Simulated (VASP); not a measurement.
**Band-edge properties of TlCl**

Wanted: where the band edges of TlCl lie, how heavy the carriers are and how strain moves the gap. The start is a cell from a database of measured crystal structures.

Method: LDA; plane waves and PAW (Tl_d, Cl), in the first sound run; inputs show where later runs differ, in VASP 6.6.1.

Report form: the programs' logs are mostly left out.

The database entry behind the starting cell differs from later determinations by our own check (0.1 to 0.3 % short, probably kX units), so it need not match the best structure at ambient conditions.

**1. The structure**

It takes space group Pm-3m (No. 221, cubic). The conventional cell has a = 3.834 Å, b = 3.834 Å, c = 3.834 Å, α = 90.00°, β = 90.00°, γ = 90.00°. Tl has 8 Cl at 3.32 Å nearest. Nearest to Cl lie 8 Tl at 3.32 Å. Farther neighbours and most contacts between anions are not listed.

**2. Relaxation of the atoms**

The cell is kept as given; the atoms are relaxed first, so that no residual force shifts the band edges.

INCAR reads:

```
SYSTEM = TlCl
PREC = Accurate
ENCUT = 400
EDIFF = 1E-06
NELM = 100
ISMEAR = 0
SIGMA = 0.02
LREAL = .FALSE.
ALGO = Normal
GGA = CA
NBANDS = 16
LORBIT = 11
LWAVE = .FALSE.
LCHARG = .FALSE.
KPAR = 4
IBRION = 2
NSW = 40
ISIF = 2
EDIFFG = -0.005
```

POSCAR reads:

```
TlCl
1.0
    3.8340000000      0.0000000000      0.0000000000
    0.0000000000      3.8340000000      0.0000000000
    0.0000000000      0.0000000000      3.8340000000
Tl Cl
1 1
Direct
    0.0000000000      0.0000000000      0.0000000000
    0.5000000000      0.5000000000      0.5000000000
```

KPOINTS reads:

```
Automatic mesh
0
Gamma
8 8 8
0 0 0
```

PAW data sets: Tl_d and Cl (LDA family, release 64).

On the command line:

```sh
mpirun -np 4 vasp_std
```

The job ended after 2.8 s (4 MPI ranks of Intel Xeon 6975P-C (Granite Rapids), shared host; peak memory 0.56 GiB).

The gap is read on the k-mesh alone, so it is an upper bound where the band edges lie off the mesh. The run keeps the 48 symmetry operations of its start, so it cannot find a distortion of lower symmetry.

The forces vanish from the start, and no atom moves.

This step gave:

- SCF cycles: 12
- electrons: 20
- bands: 16
- irreducible k-points: 35
- symmetry operations: 48
- free energy (TOTEN): -6.944 eV
- Fermi energy: 2.573 eV
- pressure: -3.189 GPa
- metallic: no
- valence top at k: 0.5, 0, 0
- conduction bottom at k: 0.5, 0, 0
- least direct gap at k: 0.5, 0, 0
- gap on the k-mesh: 1.842 eV
- least direct gap on the k-mesh: 1.842 eV

**3. Bands on a dense mesh**

A dense even mesh and a path are solved together, since either alone can miss a band edge.

Edit INCAR of step 2 so:

```diff
@@ -10,3 +10,3 @@
 GGA = CA
-NBANDS = 16
+NBANDS = 22
 LORBIT = 11
@@ -15,5 +15,2 @@
 KPAR = 4
-IBRION = 2
-NSW = 40
 ISIF = 2
-EDIFFG = -0.005
```

POSCAR is that of step 2.

KPOINTS reads:

```
Automatic mesh
0
Gamma
10 10 10
0 0 0
```

KPOINTS_OPT reads:

```
Line mode
24
Line-mode
Reciprocal
  0.00000000   0.00000000   0.00000000 GAMMA
  0.00000000   0.50000000   0.00000000 X

  0.00000000   0.50000000   0.00000000 X
  0.50000000   0.50000000   0.00000000 M

  0.50000000   0.50000000   0.00000000 M
  0.00000000   0.00000000   0.00000000 GAMMA

  0.00000000   0.00000000   0.00000000 GAMMA
  0.50000000   0.50000000   0.50000000 R

  0.50000000   0.50000000   0.50000000 R
  0.00000000   0.50000000   0.00000000 X

  0.50000000   0.50000000   0.00000000 M
  0.50000000   0.50000000   0.50000000 R
```

On the command line:

```sh
mpirun -np 4 vasp_std
```

Run time: 11 s. Hardware: 4 MPI ranks; peak memory 0.74 GiB.

Numbers from this step:

* bands: 22
* irreducible k-points: 56
* Fermi energy: 2.593 eV
* pressure: -3.214 GPa
* least gap on mesh and path: 1.842 eV
* least direct gap on mesh and path: 1.842 eV

The electronic bands at the labelled points (eV, zero at the valence-band top; v1 is the highest filled band, c1 the lowest empty one):

```tsv
point	v4	v3	v2	v1	c1	c2	c3	c4
Γ	-4.68	-1.54	-1.54	-1.54	7.61	7.61	7.64	7.64
0.48 of the way	-5.12	-1.34	-1.34	-1.09	4.40	7.05	7.05	7.95
X	-5.57	-1.08	-1.08	0.00	1.84	6.38	6.38	8.57
0.52 of the way	-4.94	-2.33	-1.13	-1.06	3.39	5.22	7.15	9.08
M	-3.48	-3.06	-3.06	-1.04	4.72	4.72	8.19	8.29
0.52 of the way	-5.02	-2.28	-1.21	-0.48	4.00	5.49	7.09	9.10
Γ	-4.68	-1.54	-1.54	-1.54	7.61	7.61	7.64	7.64
0.52 of the way	-4.66	-2.02	-2.02	-0.71	4.49	4.49	5.19	10.54
R	-2.25	-2.04	-2.04	-2.04	2.31	2.31	2.31	12.58
0.52 of the way	-4.51	-2.22	-1.58	-1.24	3.54	3.95	6.30	10.21
X	-5.57	-1.08	-1.08	0.00	1.84	6.38	6.38	8.57
jump to M	-3.48	-3.06	-3.06	-1.04	4.72	4.72	8.19	8.29
0.48 of the way	-3.04	-2.65	-2.65	-1.55	3.56	3.56	4.80	9.83
R	-2.25	-2.04	-2.04	-2.04	2.31	2.31	2.31	12.58
```

Of the projections kept (Tl, Cl), the largest for each band there; the rest of the weight can lie on other orbitals:

```tsv
point	v4	v3	v2	v1	c1	c2	c3	c4
Γ	Tl 0.87	Cl 0.96	Cl 0.96	Cl 0.96	Tl 1.00	Tl 1.00	Tl 0.79	Tl 0.79
X	Tl 0.75	Cl 0.98	Cl 0.98	Cl 0.65	Tl 0.79	Tl 1.00	Tl 1.00	-
M	Tl 1.00	Cl 0.89	Cl 0.89	Cl 1.00	Tl 0.54	Tl 0.54	Tl 0.59	Tl 1.00
Γ	Tl 0.87	Cl 0.96	Cl 0.96	Cl 0.96	Tl 1.00	Tl 1.00	Tl 0.79	Tl 0.79
R	Tl 1.00	Cl 0.94	Cl 0.94	Cl 0.94	Tl 1.00	Tl 1.00	Tl 1.00	Cl 0.69
X	Tl 0.75	Cl 0.98	Cl 0.98	Cl 0.65	Tl 0.79	Tl 1.00	Tl 1.00	-
```

At this level the gap is 1.84 eV. At -3.2 GPa the cell is away from the equilibrium volume of this level: left free, it would shrink.

**4. Effective masses**

Masses follow from the curvature at each edge; two step lengths test the parabola and the numerical noise.

INCAR reads:

```
SYSTEM = TlCl
PREC = Accurate
ENCUT = 400
EDIFF = 1E-08
NELM = 100
ISMEAR = 0
SIGMA = 0.02
LREAL = .FALSE.
ALGO = Normal
GGA = CA
NBANDS = 16
LORBIT = 11
LWAVE = .FALSE.
LCHARG = .FALSE.
KPAR = 4
```

POSCAR is that of step 3.

KPOINTS reads:

```
Automatic mesh
0
Gamma
8 8 8
0 0 0
```

KPOINTS_OPT reads:

```
points round the band edges
26
Reciprocal
  0.5000000000   0.0000000000   0.0000000000 1
  0.5000000000   0.0000000000   0.0000000000 1
  0.4951183996   0.0000000000   0.0000000000 1
  0.5048816004   0.0000000000   0.0000000000 1
  0.5000000000  -0.0048816004   0.0000000000 1
  0.5000000000   0.0048816004   0.0000000000 1
  0.5000000000   0.0000000000  -0.0048816004 1
  0.5000000000   0.0000000000   0.0048816004 1
  0.4816939984   0.0000000000   0.0000000000 1
  0.5183060016   0.0000000000   0.0000000000 1
  0.5000000000  -0.0183060016   0.0000000000 1
  0.5000000000   0.0183060016   0.0000000000 1
  0.5000000000   0.0000000000  -0.0183060016 1
  0.5000000000   0.0000000000   0.0183060016 1
  0.4951183996   0.0000000000   0.0000000000 1
  0.5048816004   0.0000000000   0.0000000000 1
  0.5000000000  -0.0048816004   0.0000000000 1
  0.5000000000   0.0048816004   0.0000000000 1
  0.5000000000   0.0000000000  -0.0048816004 1
  0.5000000000   0.0000000000   0.0048816004 1
  0.4816939984   0.0000000000   0.0000000000 1
  0.5183060016   0.0000000000   0.0000000000 1
  0.5000000000  -0.0183060016   0.0000000000 1
  0.5000000000   0.0183060016   0.0000000000 1
  0.5000000000   0.0000000000  -0.0183060016 1
  0.5000000000   0.0000000000   0.0183060016 1
```

On the command line:

```sh
mpirun -np 4 vasp_std
```

Wall time 4.4 s (4 MPI ranks); peak memory 0.6 GiB.

Numbers from this step:

| Property | Result |
| --- | --- |
| SCF cycles | 14 |
| bands | 16 |
| irreducible k-points | 35 |
| Fermi energy | 2.573 eV |
| pressure | -3.200 GPa |

Central differences; holes have negative curvature. Effective masses along the Cartesian axes:

```tsv
edge	band from the gap	direction	step (Å⁻¹)	mass (electron masses)
VBM	-1	x	0.008	-0.2353
VBM	-1	y	0.008	-0.5746
VBM	-1	z	0.008	-0.5746
VBM	-1	x	0.03	-0.2378
VBM	-1	y	0.03	-0.5746
VBM	-1	z	0.03	-0.5746
CBM	1	x	0.008	0.1539
CBM	1	y	0.008	0.2758
CBM	1	z	0.008	0.2758
CBM	1	x	0.03	0.1551
CBM	1	y	0.03	0.277
CBM	1	z	0.03	0.277
```

The run ends at a pressure of -3.20 GPa.

**5. Bands with spin-orbit coupling**

This step: LDA, spin-orbit coupling; plane waves and PAW (Tl_d, Cl) (VASP 6.6.1).

Spin-orbit coupling can split and shift the band edges, more so for heavy elements, so the bands are solved again with spinors.

INCAR reads:

```
SYSTEM = TlCl
PREC = Accurate
ENCUT = 400
EDIFF = 1E-06
NELM = 100
ISMEAR = 0
SIGMA = 0.02
LREAL = .FALSE.
ALGO = Normal
GGA = CA
LNONCOLLINEAR = .TRUE.
MAGMOM = 0 0 0 0 0 0
NBANDS = 32
GGA_COMPAT = .FALSE.
LASPH = .TRUE.
LSORBIT = .TRUE.
LORBIT = 11
LWAVE = .FALSE.
LCHARG = .FALSE.
KPAR = 4
ISIF = 2
```

POSCAR is that of step 4.

KPOINTS is that of step 4.

KPOINTS_OPT reads:

```
Line mode
16
Line-mode
Reciprocal
  0.00000000   0.00000000   0.00000000 GAMMA
  0.00000000   0.50000000   0.00000000 X

  0.00000000   0.50000000   0.00000000 X
  0.50000000   0.50000000   0.00000000 M

  0.50000000   0.50000000   0.00000000 M
  0.00000000   0.00000000   0.00000000 GAMMA

  0.00000000   0.00000000   0.00000000 GAMMA
  0.50000000   0.50000000   0.50000000 R

  0.50000000   0.50000000   0.50000000 R
  0.00000000   0.50000000   0.00000000 X

  0.50000000   0.50000000   0.00000000 M
  0.50000000   0.50000000   0.50000000 R
```

On the command line:

```sh
mpirun -np 4 vasp_ncl
```

The job ended after 26 s (4 MPI ranks; peak memory 1.1 GiB).

LASPH is switched on together with spin-orbit coupling, so the change from the scalar run holds both. VASP adds spin-orbit coupling inside the spheres on scalar-relativistic partial waves, which describe the 6p1/2 states imperfectly, so such gaps can be off by a tenth of an eV or more.

Numbers from this step:

```yaml
scf_cycles: 13
bands: 32
free_energy_toten: -7.130 eV
fermi_energy: 2.571 eV
pressure: -3.336 GPa
least_gap_on_mesh_and_path: 1.492 eV
least_direct_gap_on_mesh_and_path: 1.723 eV
conduction_bottom_at_k: 0.5, 0.5, 0.5
```

The spin moment in the PAW sphere vanishes on all atoms.

On-site spin-orbit energy by atom:

```tsv
atom	on-site spin-orbit energy (eV)
Tl1	-0.374
Cl2	-0.004
```

Electronic bands along the path, in eV, zero at the valence-band top; v1 is the highest filled band, c1 the lowest empty one:

```tsv
point	v4	v3	v2	v1	c1	c2	c3	c4
Γ	-1.49	-1.49	-1.49	-1.49	6.28	6.28	7.62	7.62
0.47 of the way	-1.30	-1.30	-1.11	-1.11	4.26	4.26	6.57	6.57
X	-1.04	-1.04	0.00	0.00	1.72	1.72	5.84	5.84
0.53 of the way	-1.19	-1.19	-1.06	-1.06	3.26	3.26	5.14	5.14
M	-3.04	-3.04	-1.05	-1.05	4.17	4.17	5.06	5.06
0.53 of the way	-1.23	-1.23	-0.48	-0.48	3.81	3.81	5.49	5.49
Γ	-1.49	-1.49	-1.49	-1.49	6.28	6.28	7.62	7.62
0.53 of the way	-2.00	-2.00	-0.76	-0.76	3.72	3.72	4.79	4.79
R	-2.02	-2.02	-2.02	-2.02	1.49	1.49	2.67	2.67
0.47 of the way	-1.67	-1.67	-1.40	-1.40	3.04	3.04	3.95	3.95
X	-1.04	-1.04	0.00	0.00	1.72	1.72	5.84	5.84
jump to M	-3.04	-3.04	-1.05	-1.05	4.17	4.17	5.06	5.06
0.47 of the way	-2.65	-2.65	-1.54	-1.54	3.01	3.01	3.93	3.93
R	-2.02	-2.02	-2.02	-2.02	1.49	1.49	2.67	2.67
```

Of the projections kept (Tl, Cl), the largest for each band there; the rest of the weight can lie on other orbitals:

```tsv
point	v4	v3	v2	v1	c1	c2	c3	c4
Γ	Cl 0.97	Cl 0.97	Cl 0.97	Cl 0.97	Tl 0.80	Tl 0.80	Tl 1.00	Tl 1.00
X	Cl 0.98	Cl 0.98	Cl 0.65	Cl 0.65	Tl 0.81	Tl 0.81	Tl 0.99	Tl 0.99
M	Cl 0.90	Cl 0.90	Cl 1.00	Cl 1.00	Tl 0.56	Tl 0.56	Tl 0.54	Tl 0.54
Γ	Cl 0.97	Cl 0.97	Cl 0.97	Cl 0.97	Tl 0.80	Tl 0.80	Tl 1.00	Tl 1.00
R	Cl 0.95	Cl 0.94	Cl 0.95	Cl 0.95	Tl 1.00	Tl 1.00	Tl 1.00	Tl 1.00
X	Cl 0.98	Cl 0.98	Cl 0.65	Cl 0.65	Tl 0.81	Tl 0.81	Tl 0.99	Tl 0.99
```

**6. Effective masses with spin-orbit coupling**

The masses are taken again with the coupling, at the edges of the step before.

Edit INCAR of step 5 so:

```diff
@@ -3,3 +3,3 @@
 ENCUT = 400
-EDIFF = 1E-06
+EDIFF = 1E-08
 NELM = 100
@@ -20,2 +20 @@
 KPAR = 4
-ISIF = 2
```

POSCAR is that of step 5.

KPOINTS is that of step 5.

KPOINTS_OPT reads:

```
points round the band edges
26
Reciprocal
  0.5000000000   0.0000000000   0.0000000000 1
  0.5000000000   0.5000000000   0.5000000000 1
  0.4951183996   0.0000000000   0.0000000000 1
  0.5048816004   0.0000000000   0.0000000000 1
  0.5000000000  -0.0048816004   0.0000000000 1
  0.5000000000   0.0048816004   0.0000000000 1
  0.5000000000   0.0000000000  -0.0048816004 1
  0.5000000000   0.0000000000   0.0048816004 1
  0.4816939984   0.0000000000   0.0000000000 1
  0.5183060016   0.0000000000   0.0000000000 1
  0.5000000000  -0.0183060016   0.0000000000 1
  0.5000000000   0.0183060016   0.0000000000 1
  0.5000000000   0.0000000000  -0.0183060016 1
  0.5000000000   0.0000000000   0.0183060016 1
  0.4951183996   0.5000000000   0.5000000000 1
  0.5048816004   0.5000000000   0.5000000000 1
  0.5000000000   0.4951183996   0.5000000000 1
  0.5000000000   0.5048816004   0.5000000000 1
  0.5000000000   0.5000000000   0.4951183996 1
  0.5000000000   0.5000000000   0.5048816004 1
  0.4816939984   0.5000000000   0.5000000000 1
  0.5183060016   0.5000000000   0.5000000000 1
  0.5000000000   0.4816939984   0.5000000000 1
  0.5000000000   0.5183060016   0.5000000000 1
  0.5000000000   0.5000000000   0.4816939984 1
  0.5000000000   0.5000000000   0.5183060016 1
```

On the command line:

```sh
mpirun -np 4 vasp_ncl
```

Elapsed: 17 s, on 4 MPI ranks; peak memory 1.1 GiB.

This step gave:

| Property | Result |
| --- | --- |
| SCF cycles | 15 |
| pressure | -3.337 GPa |

The spin moment in the PAW sphere vanishes on all atoms.

On-site spin-orbit energy by atom:

```tsv
atom	on-site spin-orbit energy (eV)
Tl1	-0.374
Cl2	-0.004
```

Central differences; holes have negative curvature. Effective masses along the Cartesian axes:

```tsv
edge	band from the gap	direction	step (Å⁻¹)	mass (electron masses)
VBM	-1	x	0.008	-0.2282
VBM	-2	x	0.008	-0.2282
VBM	-1	y	0.008	-0.565
VBM	-2	y	0.008	-0.565
VBM	-1	z	0.008	-0.565
VBM	-2	z	0.008	-0.565
VBM	-1	x	0.03	-0.2309
VBM	-2	x	0.03	-0.2309
VBM	-1	y	0.03	-0.565
VBM	-2	y	0.03	-0.565
VBM	-1	z	0.03	-0.565
VBM	-2	z	0.03	-0.565
CBM	1	x	0.008	0.3126
CBM	2	x	0.008	0.3126
CBM	1	y	0.008	0.3126
CBM	2	y	0.008	0.3126
CBM	1	z	0.008	0.3126
CBM	2	z	0.008	0.3126
CBM	1	x	0.03	0.3135
CBM	2	x	0.03	0.3135
CBM	1	y	0.03	0.3135
CBM	2	y	0.03	0.3135
CBM	1	z	0.03	0.3135
CBM	2	z	0.03	0.3135
```

**7. Dielectric tensor, Born charges and zone-centre modes**

This step: LDA; plane waves and PAW (Tl_d, Cl) (VASP 6.6.1).

Perturbation theory gives the screening, the Born charges and the zone-centre modes; it wants a tight threshold.

INCAR reads:

```
SYSTEM = TlCl
PREC = Accurate
ENCUT = 400
EDIFF = 1E-08
NELM = 100
ISMEAR = 0
SIGMA = 0.02
LREAL = .FALSE.
ALGO = Normal
GGA = CA
NBANDS = 16
LORBIT = 11
LWAVE = .FALSE.
LCHARG = .FALSE.
KPAR = 4
IBRION = 8
LEPSILON = .TRUE.
```

POSCAR is that of step 6.

KPOINTS reads:

```
Automatic mesh
0
Gamma
10 10 10
0 0 0
```

On the command line:

```sh
mpirun -np 4 vasp_std
```

It took 71 s on 4 MPI ranks; peak memory 1.3 GiB.

Energies printed during the response cycles are not total energies of the cell. The dielectric response converges more slowly with the mesh than energies do, so tensor and charges may still move on a finer one. With imaginary modes the cell is no minimum, so the ionic parts of its dielectric, piezoelectric and elastic tensors have no meaning.

This step gave:

```yaml
bands: 16
irreducible_k_points: 56
pressure_of_the_cell: -3.201 GPa
largest_force_of_the_cell: 0 eV/Å
fermi_energy: 2.567 eV
conduction_bottom_at_k: 0.5, 0, 0
```

Electronic dielectric tensor with local fields:

```
5.64 0.00 0.00
0.00 5.64 0.00
0.00 0.00 5.64
```

Ionic part of the static dielectric tensor:

```
118.3   0.0   0.0
  0.0 118.3   0.0
  0.0   0.0 118.3
```

Born effective charge (e), principal values of the symmetric part by kind of site:

```tsv
atom	atoms with these values	low	middle	high	mean
Tl1	1	2.06	2.06	2.06	2.06
Cl2	1	-2.06	-2.06	-2.06	-2.06
```

In full for Tl1:

```
2.06 0.00 0.00
0.00 2.06 0.00
0.00 0.00 2.06
```

Transverse limit, no LO-TO splitting. Modes at Γ, with each element's share of the kinetic energy (negative means imaginary):

```tsv
mode	frequency (cm⁻¹)	symmetry	IR	Tl %	Cl %
1	-30.1	T1u	0.14	20	80
2	-30.1	T1u	0.14	20	80
3	-30.1	T1u	0.14	20	80
4	2.0	acoustic	5.9e-4	80	20
5	2.0	acoustic	5.9e-4	80	20
6	2.0	acoustic	5.9e-4	80	20
```

Displacements in mode 1 (-30.1 cm⁻¹), the largest set to 1:
```
Tl1  0.02  0.21  0.00
Cl2 -0.09 -1.00  0.01
```

**8. Bands on the mesh of the strain series**

The unstrained gap is taken on the mesh of the strained cells, so that mesh errors cancel.

INCAR reads:

```
SYSTEM = TlCl
PREC = Accurate
ENCUT = 400
EDIFF = 1E-06
NELM = 100
ISMEAR = 0
SIGMA = 0.02
LREAL = .FALSE.
ALGO = Normal
GGA = CA
NBANDS = 22
LORBIT = 11
LWAVE = .FALSE.
LCHARG = .FALSE.
KPAR = 4
ISIF = 2
```

POSCAR is that of step 7.

KPOINTS reads:

```
Automatic mesh
0
Gamma
8 8 8
0 0 0
```

KPOINTS_OPT reads:

```
Line mode
16
Line-mode
Reciprocal
  0.00000000   0.00000000   0.00000000 GAMMA
  0.00000000   0.50000000   0.00000000 X

  0.00000000   0.50000000   0.00000000 X
  0.50000000   0.50000000   0.00000000 M

  0.50000000   0.50000000   0.00000000 M
  0.00000000   0.00000000   0.00000000 GAMMA

  0.00000000   0.00000000   0.00000000 GAMMA
  0.50000000   0.50000000   0.50000000 R

  0.50000000   0.50000000   0.50000000 R
  0.00000000   0.50000000   0.00000000 X

  0.50000000   0.50000000   0.00000000 M
  0.50000000   0.50000000   0.50000000 R
```

On the command line:

```sh
mpirun -np 4 vasp_std
```

Run time: 8 s. Hardware: 4 MPI ranks; peak memory 0.64 GiB.

Numbers from this step:

* SCF cycles: 12
* bands: 22
* irreducible k-points: 35
* free energy (TOTEN): -6.944 eV
* Fermi energy: 2.600 eV
* pressure: -3.212 GPa
* least gap on mesh and path: 1.842 eV
* least direct gap on mesh and path: 1.842 eV

The electronic bands at the labelled points (eV, zero at the valence-band top; v1 is the highest filled band, c1 the lowest empty one):

```tsv
point	v4	v3	v2	v1	c1	c2	c3	c4
Γ	-4.68	-1.54	-1.54	-1.54	7.61	7.61	7.64	7.64
0.47 of the way	-5.10	-1.34	-1.34	-1.12	4.49	7.07	7.07	7.93
X	-5.57	-1.08	-1.08	0.00	1.84	6.38	6.38	8.57
0.53 of the way	-4.91	-2.36	-1.18	-1.06	3.44	5.20	7.18	9.08
M	-3.48	-3.06	-3.06	-1.04	4.72	4.72	8.19	8.29
0.53 of the way	-5.02	-2.26	-1.22	-0.48	4.06	5.52	7.09	9.06
Γ	-4.68	-1.54	-1.54	-1.54	7.61	7.61	7.64	7.64
0.53 of the way	-4.62	-2.03	-2.03	-0.76	4.41	4.41	5.21	10.59
R	-2.25	-2.04	-2.04	-2.04	2.31	2.31	2.31	12.58
0.47 of the way	-4.26	-2.28	-1.66	-1.41	3.55	3.64	5.85	10.32
X	-5.57	-1.08	-1.08	0.00	1.84	6.38	6.38	8.57
jump to M	-3.48	-3.06	-3.06	-1.04	4.72	4.72	8.19	8.29
0.47 of the way	-3.06	-2.67	-2.67	-1.53	3.60	3.60	4.89	9.76
R	-2.25	-2.04	-2.04	-2.04	2.31	2.31	2.31	12.58
```

Of the projections kept (Tl, Cl), the largest for each band there; the rest of the weight can lie on other orbitals:

```tsv
point	v4	v3	v2	v1	c1	c2	c3	c4
Γ	Tl 0.87	Cl 0.96	Cl 0.96	Cl 0.96	Tl 1.00	Tl 1.00	Tl 0.80	Tl 0.79
X	Tl 0.75	Cl 0.98	Cl 0.98	Cl 0.65	Tl 0.79	Tl 1.00	Tl 1.00	-
M	Tl 1.00	Cl 0.89	Cl 0.89	Cl 1.00	Tl 0.54	Tl 0.54	Tl 0.59	Tl 1.00
Γ	Tl 0.87	Cl 0.96	Cl 0.96	Cl 0.96	Tl 1.00	Tl 1.00	Tl 0.79	Tl 0.79
R	Tl 1.00	Cl 0.94	Cl 0.94	Cl 0.94	Tl 1.00	Tl 1.00	Tl 1.00	Cl 0.69
X	Tl 0.75	Cl 0.98	Cl 0.98	Cl 0.65	Tl 0.79	Tl 1.00	Tl 1.00	-
```

The path shows a direct gap of 1.84 eV (valence top at X, conduction bottom at X).

**9. Strained cell, atoms relaxed, strain hydrostatic -0.5 %**

Strain can move atoms inside the cell where symmetry leaves them free, so a relaxation comes before the gap is read.

Edit INCAR of step 8 so:

```diff
@@ -10,3 +10,3 @@
 GGA = CA
-NBANDS = 22
+NBANDS = 16
 LORBIT = 11
@@ -15,2 +15,5 @@
 KPAR = 4
+IBRION = 2
+NSW = 30
 ISIF = 2
+EDIFFG = -0.003
```

POSCAR reads:

```
TlCl
1.0
    3.8148300000      0.0000000000      0.0000000000
    0.0000000000      3.8148300000      0.0000000000
    0.0000000000      0.0000000000      3.8148300000
Tl Cl
1 1
Direct
    0.0000000000      0.0000000000      0.0000000000
    0.5000000000      0.5000000000      0.5000000000
```

KPOINTS is that of step 8.

On the command line:

```sh
mpirun -np 4 vasp_std
```

Wall time 3 s (4 MPI ranks); peak memory 0.54 GiB; 8.8 s of CPU time.

The forces vanish from the start, and no atom moves.

Numbers from this step:

```
bands                          : 16
free energy (TOTEN)            : -6.959 eV
Fermi energy                   : 2.756 eV
pressure                       : -2.869 GPa
gap on the k-mesh              : 1.805 eV
least direct gap on the k-mesh : 1.805 eV
```

(Part 1 of 2 ends here.)

[Lines on the potential files, build, host, timing and source positions are cut from VASP's logs without a mark.]

[Logs are printed without paths, hosts, clocks, repeated set-up lines and the standing remarks that a program may print on its own settings, such as how far it seeks lower states.]

[Hosts, paths, dates, database ids (printed as entryN), source tags and the programs' standing remarks are cut or masked in the printed files.]

[In band tables of VASP the shares of atoms and orbitals are scaled to a sum of 1 inside the atoms' spheres.]
